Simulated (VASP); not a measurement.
# CsPbBr₃, ion-clamped dielectric tensor: which settings are enough?

CsPbBr₃, Pm-3m (no. 221), 5 atoms in the cell. LDA, ion-clamped dielectric tensor and Born charges; PAW potentials Pb_d, Cs_sv, Br (LDA set). VASP 6.6.1.

Wanted: ion-clamped dielectric constant, mean within 1 %; Born charges within 0.02 e.

Geometry: relaxed with this functional.

POSCAR:
```
CsPbBr3
1.0
    5.7736636720      0.0000000000      0.0000000000
    0.0000000000      5.7736636720      0.0000000000
    0.0000000000      0.0000000000      5.7736636720
Pb Cs Br
1 1 3
Direct
    0.5000000000      0.5000000000      0.5000000000
    0.0000000000      0.0000000000      0.0000000000
    0.5000000000      0.5000000000      0.0000000000
    0.5000000000      0.0000000000      0.5000000000
    0.0000000000      0.5000000000      0.5000000000
```

The series start from k mesh: 4x4x4; Plane-wave cutoff (eV): 310; Precision mode: Accurate; Bands in all (NBANDS): default. Each series keeps the choices made before it, and each single choice may use up half of a tolerance.

## k mesh

| k mesh | Ion-clamped dielectric constant, mean | Born charges, largest deviation (e) | Time (s) |
|---|---|---|---|
| 2x2x2 | 23.68 | 10.348 | 27 |
| 4x4x4 | 8.036 | 1.482 | 54 |
| 6x6x6 | 6.178 | 0.279 | 98 |
| 8x8x8 (reference) | 5.656 | 0.000 | 151 |

Chosen: 8x8x8; the next looser run is off by more than half of the tolerance, so convergence isn't shown beyond this value.

## Plane-wave cutoff (eV)

| Plane-wave cutoff (eV) | Ion-clamped dielectric constant, mean | Born charges, largest deviation (e) | Time (s) |
|---|---|---|---|
| 190 | 5.648 | 0.160 | 79 |
| 240 | 5.655 | 0.014 | 119 |
| 280 | 5.657 | 0.002 | 98 |
| 310 | 5.656 | 0.003 | 151 |
| 380 (reference) | 5.655 | 0.000 | 234 |

Chosen: 280, the loosest value from which every tighter one stays within half of the tolerance.

## Precision mode

| Precision mode | Ion-clamped dielectric constant, mean | Born charges, largest deviation (e) | Time (s) |
|---|---|---|---|
| Accurate | 5.657 | 0.000 | 98 |
| Normal | 5.657 | 0.000 | 69 |
| Single | 5.657 | 0.000 | 98 |

Chosen: Normal, the fastest of those that stay within half of the tolerance.

## Empty bands

| Empty bands | Ion-clamped dielectric constant, mean | Born charges, largest deviation (e) | Time (s) |
|---|---|---|---|
| default | 5.657 | 0.000 | 69 |
| one | 5.657 | 0.000 | 63 |
| many | 5.657 | 0.000 | 218 |

Chosen: default; no other choice that stays within half of the tolerance saves 30 % of the time.

## All choices together

| Input | Ion-clamped dielectric constant, mean | Born charges, largest deviation (e) | Time (s) |
|---|---|---|---|
| program defaults, k mesh 4x4x4 (naive) | 8.032 | 1.485 | 18 |
| chosen settings | 5.657 | 0.002 | 69 |
| reference settings throughout | 5.655 | 0.000 | 234 |

The chosen settings stay within the tolerance of the reference run, but the reference itself isn't shown to be converged in: k mesh.

## The input

INCAR:
```
PREC = Normal
ENCUT = 280
EDIFF = 1E-8
ISMEAR = 0
SIGMA = 0.02
LREAL = False
LASPH = True
ALGO = Normal
NELM = 120
LWAVE = False
LCHARG = False
GGA = CA
LEPSILON = True
KPAR = 4
```

KPOINTS:
```
Automatic mesh
0
Gamma
  8 8 8
  0 0 0
```

Commands:
```
cat potpaw_LDA.64/Pb_d/POTCAR potpaw_LDA.64/Cs_sv/POTCAR potpaw_LDA.64/Br/POTCAR > POTCAR
mpirun -np 4 vasp_std > vasp.out
```

Limits: the cell was relaxed beforehand at a higher cutoff and on a dense mesh; whether these settings would do for relaxing it wasn't tried.

The chosen input took VASP 6.6.1 69 s on 4 cores (Intel Xeon 6975P-C (Granite Rapids)), a shared host.

## An input that fails: band parallelism (NCORE) with linear response

VASP's message: VASP internal routines have requested a change of the k-point set. Unfortunately, this is only possible if NPAR=number of nodes. Please remove the tag NPAR from the INCAR file and restart the ….

Changes against the starting input:
```
- KPAR = 4
+ KPAR = 1
+ NCORE = 2
```
